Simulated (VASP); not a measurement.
# Lu2Pt2O7 (Fd-3m) in VASP: electric field gradients with r2SCAN

Aim: the electric field gradients of Lu2Pt2O7 with r2SCAN.

Everything below comes from runs of VASP 6.6.1. Logs are shortened: lines on timing, memory, paths and dates and some standing lists are left out, and cuts for length are marked.

### Step 1. The cell of the first run

The structure is cubic, space group Fd-3m (No. 227). Conventional cell: a = 10.044 Å, b = 10.044 Å, c = 10.044 Å, α = 90.00°, β = 90.00°, γ = 90.00°. Within 2.9 Å of Lu (site symmetry -3m) lie 8 O at 2.17 to 2.36 Å. Within 2.7 Å of Pt (site symmetry -3m) lie 6 O at 2.01 Å. O (site symmetry 2mm) has 2 Pt at 2.01 Å and 2 Lu at 2.36 Å and 4 O at 2.55 Å within 2.7 Å. O (site symmetry -43m) has 4 Lu at 2.17 Å and 6 O at 2.82 Å within 2.9 Å.

### Step 2. Electric field gradients, r2SCAN

POSCAR reads:

```
Lu2Pt2O7
1.0
    0.0000000000      5.0221687100      5.0221687100
    5.0221687100      0.0000000000      5.0221687100
    5.0221687100      5.0221687100      0.0000000000
Lu Pt O
4 4 14
Direct
    0.6250000000      0.6250000000      0.1250000000
    0.6250000000      0.6250000000      0.6250000000
    0.6250000000      0.1250000000      0.6250000000
    0.1250000000      0.6250000000      0.6250000000
    0.1250000000      0.1250000000      0.1250000000
    0.6250000000      0.1250000000      0.1250000000
    0.1250000000      0.1250000000      0.6250000000
    0.1250000000      0.6250000000      0.1250000000
    0.0304414500      0.4695585500      0.4695585500
    0.7804414500      0.7804414500      0.2195585500
    0.7804414500      0.2195585500      0.2195585500
    0.4695585500      0.0304414500      0.4695585500
    0.7500000000      0.7500000000      0.7500000000
    0.0304414500      0.4695585500      0.0304414500
    0.0304414500      0.0304414500      0.4695585500
    0.2195585500      0.7804414500      0.2195585500
    0.2195585500      0.2195585500      0.7804414500
    0.7804414500      0.2195585500      0.7804414500
    0.5000000000      0.5000000000      0.5000000000
    0.4695585500      0.0304414500      0.0304414500
    0.4695585500      0.4695585500      0.0304414500
    0.2195585500      0.7804414500      0.7804414500
```

INCAR.step1 reads:

```
SYSTEM = Lu2Pt2O7
PREC = Accurate
ENCUT = 520
ISMEAR = -1
SIGMA = 0.02
LREAL = Auto
LASPH = .TRUE.
NELM = 100
NBANDS = 129
GGA = PE
ALGO = Normal
EDIFF = 1E-4
LWAVE = .TRUE.
LCHARG = .FALSE.
```

INCAR.step2 reads:

```
SYSTEM = Lu2Pt2O7
PREC = Accurate
ENCUT = 520
EDIFF = 1E-8
ISMEAR = -1
SIGMA = 0.02
LREAL = Auto
LASPH = .TRUE.
NELM = 100
ALGO = Normal
ISIF = 2
LWAVE = .FALSE.
LCHARG = .FALSE.
METAGGA = R2SCAN
LMIXTAU = .TRUE.
LEFG = .TRUE.
NBANDS = 129
ISTART = 1
```

KPOINTS reads:

```
Automatic mesh
0
G
  4 4 4
  0 0 0
```

Potentials or basis: VASP PAW PBE potentials, release 64 (Lu, Pt, O).

Started as:

```sh
> cat potpaw_PBE.64/Lu/POTCAR potpaw_PBE.64/Pt/POTCAR potpaw_PBE.64/O/POTCAR > POTCAR
> cp INCAR.step1 INCAR
> mpirun -np 1 vasp_std > vasp.out
> cp INCAR.step2 INCAR
> mpirun -np 1 vasp_std > vasp.out
```

OUTCAR:

```text
SYSTEM = Lu2Pt2O7
   PREC = Accurate
   ENCUT = 520
   EDIFF = 1E-8
   ISMEAR = -1
   LREAL = Auto
   LASPH = .TRUE.
   NELM = 100
   ISIF = 2
   METAGGA = R2SCAN
   ISTART = 1

 ion  position               nearest neighbor table
   1  0.625  0.625  0.125-  13 2.17  19 2.17  10 2.36  21 2.36  16 2.36  11 2.36  20 2.36  14 2.36
                             8 3.55   2 3.55   6 3.55   2 3.55   3 3.55   4 3.55   3 3.55   5 3.55
   2  0.625  0.625  0.625-  13 2.17  19 2.17  12 2.36   9 2.36  18 2.36  10 2.36  21 2.36  22 2.36
                             4 3.55   1 3.55   3 3.55   1 3.55   6 3.55   8 3.55   3 3.55   6 3.55
   3  0.625  0.125  0.625-  13 2.17  19 2.17  11 2.36  15 2.36  17 2.36  18 2.36  12 2.36  20 2.36
                             7 3.55   2 3.55   6 3.55   1 3.55   5 3.55   6 3.55   1 3.55   2 3.55
   4  0.125  0.625  0.625-  13 2.17  19 2.17  14 2.36  15 2.36  16 2.36  17 2.36   9 2.36  22 2.36
                             8 3.55   2 3.55   7 3.55   1 3.55   5 3.55   8 3.55   3 3.55   5 3.55
   5  0.125  0.125  0.125-  11 2.01  14 2.01  15 2.01  16 2.01  17 2.01  20 2.01   3 3.55   4 3.55
                             1 3.55   4 3.55   1 3.55   3 3.55
   6  0.625  0.125  0.125-  11 2.01  20 2.01  12 2.01  18 2.01  10 2.01  21 2.01   1 3.55   3 3.55
                             2 3.55   3 3.55   1 3.55   2 3.55
   7  0.125  0.125  0.625-  15 2.01  17 2.01   9 2.01  12 2.01  18 2.01  22 2.01   3 3.55   4 3.55
                             2 3.55   4 3.55   2 3.55   3 3.55
   8  0.125  0.625  0.125-  14 2.01  16 2.01   9 2.01  10 2.01  21 2.01  22 2.01   1 3.55   4 3.55
                             2 3.55   4 3.55   1 3.55   2 3.55
   9  0.030  0.470  0.470-   7 2.01   8 2.01   2 2.36   4 2.36
  10  0.780  0.780  0.220-   6 2.01   8 2.01   1 2.36   2 2.36
  11  0.780  0.220  0.220-   5 2.01   6 2.01   1 2.36   3 2.36
  12  0.470  0.030  0.470-   6 2.01   7 2.01   2 2.36   3 2.36
  13  0.750  0.750  0.750-   1 2.17   2 2.17   3 2.17   4 2.17
  14  0.030  0.470  0.030-   5 2.01   8 2.01   1 2.36   4 2.36
  15  0.030  0.030  0.470-   5 2.01   7 2.01   3 2.36   4 2.36
  16  0.220  0.780  0.220-   5 2.01   8 2.01   1 2.36   4 2.36
  17  0.220  0.220  0.780-   5 2.01   7 2.01   3 2.36   4 2.36
  18  0.780  0.220  0.780-   6 2.01   7 2.01   2 2.36   3 2.36
  19  0.500  0.500  0.500-   1 2.17   2 2.17   3 2.17   4 2.17
  20  0.470  0.030  0.030-   5 2.01   6 2.01   1 2.36   3 2.36
  21  0.470  0.470  0.030-   6 2.01   8 2.01   1 2.36   2 2.36
  22  0.220  0.780  0.780-   7 2.01   8 2.01   2 2.36   4 2.36

  LATTYP: Found a face centered cubic cell.
 ALAT       =    10.0443374200

  Lattice vectors:

 A1 = (   0.0000000000,   5.0221687100,   5.0221687100)
 A2 = (   5.0221687100,   0.0000000000,   5.0221687100)
 A3 = (   5.0221687100,   5.0221687100,   0.0000000000)

Analysis of symmetry for initial positions (statically):
=====================================================================
 Subroutine PRICEL returns:
 Original cell was already a primitive cell.

 Routine SETGRP: Setting up the symmetry group for a
 face centered cubic supercell.

 Subroutine GETGRP returns: Found 48 space group operations
 (whereof 24 operations were pure point group operations)
 out of a pool of 48 trial point group operations.

The static configuration has the point symmetry T_d .
 The point group associated with its full space group is O_h .

Analysis of symmetry for dynamics (positions and initial velocities):
=====================================================================
 Subroutine PRICEL returns:
 Original cell was already a primitive cell.

 Routine SETGRP: Setting up the symmetry group for a
 face centered cubic supercell.

 Subroutine GETGRP returns: Found 48 space group operations
 (whereof 24 operations were pure point group operations)
 out of a pool of 48 trial point group operations.

The dynamic configuration has the point symmetry T_d .
 The point group associated with its full space group is O_h .

 Subroutine INISYM returns: Found 48 space group operations
 (whereof 24 operations are pure point group operations),
 and found     1 'primitive' translations

----------------------------------------------------------------------------------------

                                     Primitive cell

  volume of cell :     253.3401
[... 125 lines left out ...]
   EMIN   =  10.00;   EMAX   =-10.00  energy-range for DOS
   EFERMI =   0.00;   METHOD = LEGACY
   ISMEAR =    -1;   SIGMA  =   0.02  broadening in eV -4-tet -1-fermi 0-gaus
   EFERMI_NEDOS =   21; number of points for ismear=-14 and -15
   IALGO  =     38    algorithm
   IMIX   =      4    mixing-type and parameters
     AMIX     =   0.40;   BMIX     =  1.00
     AMIX_MAG =   1.60;   BMIX_MAG =  1.00
  volume/ion in A,a.u.               =      11.52        77.71
  Fermi-wavevector in a.u.,A,eV,Ry     =   1.571289  2.969307 33.592113  2.468951
  Thomas-Fermi vector in A             =   2.672896
   LORBIT       =      0    0 simple, 1 ext, 2 COOP (PROOUT), +10 PAW based schemes
   METAGGA = R2SCAN    functional components
   LHFCALC =     F    Hartree Fock is set to
   AEXX    =    0.0000 exact exchange contribution
   IVDW    =     0    specifies the selected vdW correction
   LEPSILON=     F    determine dielectric tensor
   LRPA    =     F    only Hartree local field effects (RPA)
 non-spin polarized calculation
  energy-cutoff  :      520.00
  volume of cell :      253.34
 maximum number of plane-waves:      6855
 NGX is ok and might be reduce to    54
   NGX = 27   NGY = 27   NGZ = 27

 number of electron     224.0000038 magnetization

 Free energy of the ion-electron system (eV)
  ---------------------------------------------------
  ext. energy  EPLUGINS =         0.00000000
  ---------------------------------------------------
  free energy    TOTEN  =      -490.75632160 eV

  energy without entropy =     -490.75632160  energy(sigma->0) =     -490.75632160

 E-fermi :   4.7837     XC(G=0): -12.8557

 val. band max:        4.2379209735   @ k =   0.5000   0.5000   0.0000
 cond. band min:       6.2097584779   @ k =   0.0000   0.0000   0.0000
 fundamental gap:      1.9718375044
 Fermi energy:         4.7836664178

 k-point     1 :       0.0000    0.0000    0.0000
  band No.  band energies     occupation
      1     -51.3041      2.00000
      2     -51.2855      2.00000
      3     -51.2855      2.00000
      4     -51.2855      2.00000
      5     -22.2276      2.00000
      6     -21.6382      2.00000
[... 1005 lines left out ...]
    123      10.5956      0.00000
    124      10.5956      0.00000
 [bands above 124 left out]

------------------------ aborting loop because EDIFF is reached ----------------------------------------

  FORCE on cell =-STRESS in cart. coord.  units (eV):
  Direction    XX          YY          ZZ          XY          YZ          ZX
  --------------------------------------------------------------------------------------
  -------------------------------------------------------------------------------------
  Total        6.3142490      6.3142490      6.3142490      0.0000000     -0.0000000      0.0000000
  in kB       39.9326741     39.9326741     39.9326741      0.0000000     -0.0000000      0.0000000
  external PRESSURE =      39.9326741 kB  Pullay stress =       0.0000000 kB

 VOLUME and BASIS-vectors are now :
 -----------------------------------------------------------------------------
  energy-cutoff  :      520.00
  volume of cell :      253.34
      direct lattice vectors                 reciprocal lattice vectors
     0.000000000  5.022168710  5.022168710    -0.099558583  0.099558583  0.099558583
     5.022168710  0.000000000  5.022168710     0.099558583 -0.099558583  0.099558583
     5.022168710  5.022168710  0.000000000     0.099558583  0.099558583 -0.099558583

 POSITION                                       TOTAL-FORCE (eV/Angst)
 -----------------------------------------------------------------------------------
      3.76663      3.76663      6.27771         0.000000      0.000000      0.000000
      6.27771      6.27771      6.27771         0.000000      0.000000      0.000000
      3.76663      6.27771      3.76663         0.000000      0.000000      0.000000
      6.27771      3.76663      3.76663         0.000000      0.000000      0.000000
      1.25554      1.25554      1.25554         0.000000      0.000000      0.000000
      1.25554      3.76663      3.76663         0.000000      0.000000      0.000000
[... 14 lines left out ...]
      2.51108      2.51108      4.71640         0.000000      0.000000     -0.216482
      7.83902      5.02217      5.02217         0.216482      0.000000      0.000000
 -----------------------------------------------------------------------------------
    total drift:                                0.000000     -0.000000      0.000000

  FREE ENERGIE OF THE ION-ELECTRON SYSTEM (eV)
  ---------------------------------------------------
  free  energy   TOTEN  =      -490.7563215994 eV

  energy  without entropy=     -490.7563215994  energy(sigma->0) =     -490.75632160

 Electric field gradients (V/A^2)
---------------------------------------------------------------------
 ion       V_xx      V_yy      V_zz      V_xy      V_xz      V_yz
---------------------------------------------------------------------
   1      -0.000    -0.000     0.000  -109.214   109.212   109.212
   2      -0.000     0.000    -0.000  -109.215  -109.215  -109.215
   3      -0.000     0.000    -0.000   109.212  -109.214   109.212
   4       0.000    -0.000    -0.000   109.212   109.212  -109.214
   5      -0.000    -0.000     0.000    77.182    77.182    77.182
   6      -0.001     0.000     0.000   -77.183   -77.183    77.181
[... 14 lines left out ...]
  21      -6.235    -6.235    12.469  -116.878     0.001     0.001
  22      12.469    -6.235    -6.235     0.001     0.001  -116.878
---------------------------------------------------------------------

 Electric field gradients after diagonalization (V/A^2)
 (convention: |V_zz| > |V_xx| > |V_yy|)
----------------------------------------------------------------------
 ion       V_xx      V_yy      V_zz     asymmetry (V_yy - V_xx)/ V_zz
----------------------------------------------------------------------
   1     109.214   109.212  -218.426       0.000
   2     109.215   109.215  -218.431       0.000
   3     109.214   109.212  -218.426       0.000
   4     109.214   109.212  -218.426       0.000
   5     -77.182   -77.182   154.364       0.000
   6     -77.184   -77.180   154.364       0.000
[... 14 lines left out ...]
  21     110.644    12.469  -123.113       0.797
  22     110.644    12.469  -123.113       0.797
----------------------------------------------------------------------

           NMR quadrupolar parameters

 Cq : quadrupolar parameter    Cq=e*Q*V_zz/h
 eta: asymmetry parameters     (V_yy - V_xx)/ V_zz
 Q  : nuclear electric quadrupole moment in mb (millibarn)
----------------------------------------------------------------------
 ion       Cq(MHz)       eta       Q (mb)
----------------------------------------------------------------------
   1      -0.528       0.000       1.000
   2      -0.528       0.000       1.000
   3      -0.528       0.000       1.000
   4      -0.528       0.000       1.000
   5       0.373       0.000       1.000
   6       0.373       0.000       1.000
[... 14 lines left out ...]
  21      -0.298       0.797       1.000
  22      -0.298       0.797       1.000
----------------------------------------------------------------------
```

Wall time 47 min (1 thread of Intel Xeon Platinum 8259CL at 2.50GHz (Skylake/Cascade Lake), shared host); peak memory 0.58 GiB.

What came out:

- Free energy: -490.7563 eV
- Pressure: 4.0 GPa
- Largest force: 0.216 eV/Å
- Band gap on the k mesh: 1.97 eV (least direct gap 2.42 eV)
- Largest electric field gradient by atom: Lu -218.4; Pt +154.4; O -123.1, +0.0 (each value once) V/Å²

Forces in eV/Å, atoms in the order of the input:
```
Lu   0.000  0.000  0.000
Lu   0.000  0.000  0.000
Lu   0.000  0.000  0.000
Lu   0.000  0.000  0.000
Pt   0.000  0.000  0.000
Pt   0.000  0.000  0.000
Pt   0.000  0.000  0.000
Pt   0.000  0.000  0.000
O   -0.216  0.000  0.000
O    0.000  0.000  0.216
O   -0.216  0.000  0.000
O    0.000 -0.216  0.000
O    0.000  0.000  0.000
O    0.000  0.216  0.000
O    0.000  0.000  0.216
O    0.000 -0.216  0.000
O    0.000  0.000 -0.216
O    0.000  0.216  0.000
O    0.000  0.000  0.000
O    0.216  0.000  0.000
O    0.000  0.000 -0.216
O    0.216  0.000  0.000
```

Electric field gradients, principal values (V/Å²):
```tsv
atom	least	middle	greatest (by size)
1 Lu	109.212	109.214	-218.426
2 Lu	109.215	109.215	-218.431
3 Lu	109.212	109.214	-218.426
4 Lu	109.212	109.214	-218.426
5 Pt	-77.182	-77.182	154.364
6 Pt	-77.180	-77.184	154.364
7 Pt	-77.180	-77.184	154.364
8 Pt	-77.180	-77.184	154.364
9 O	12.469	110.644	-123.113
10 O	12.469	110.644	-123.113
11 O	12.469	110.644	-123.114
12 O	12.469	110.644	-123.113
13 O	-0.001	-0.001	0.002
14 O	12.469	110.644	-123.114
15 O	12.469	110.644	-123.114
16 O	12.469	110.644	-123.114
17 O	12.469	110.644	-123.114
18 O	12.469	110.644	-123.113
19 O	-0.001	-0.001	0.002
20 O	12.469	110.644	-123.114
21 O	12.469	110.644	-123.113
22 O	12.469	110.644	-123.113
```

Caveat: the cell stands under pressure; without QUAD_EFG the Cq values of the log hold for a quadrupole moment of 1 mb, not for the nuclei; the PAW data sets were made with another functional, which shifts forces and pressure a little; spin-orbit coupling is left out, which moves the levels of the heavy elements. A k mesh can miss the band edges.
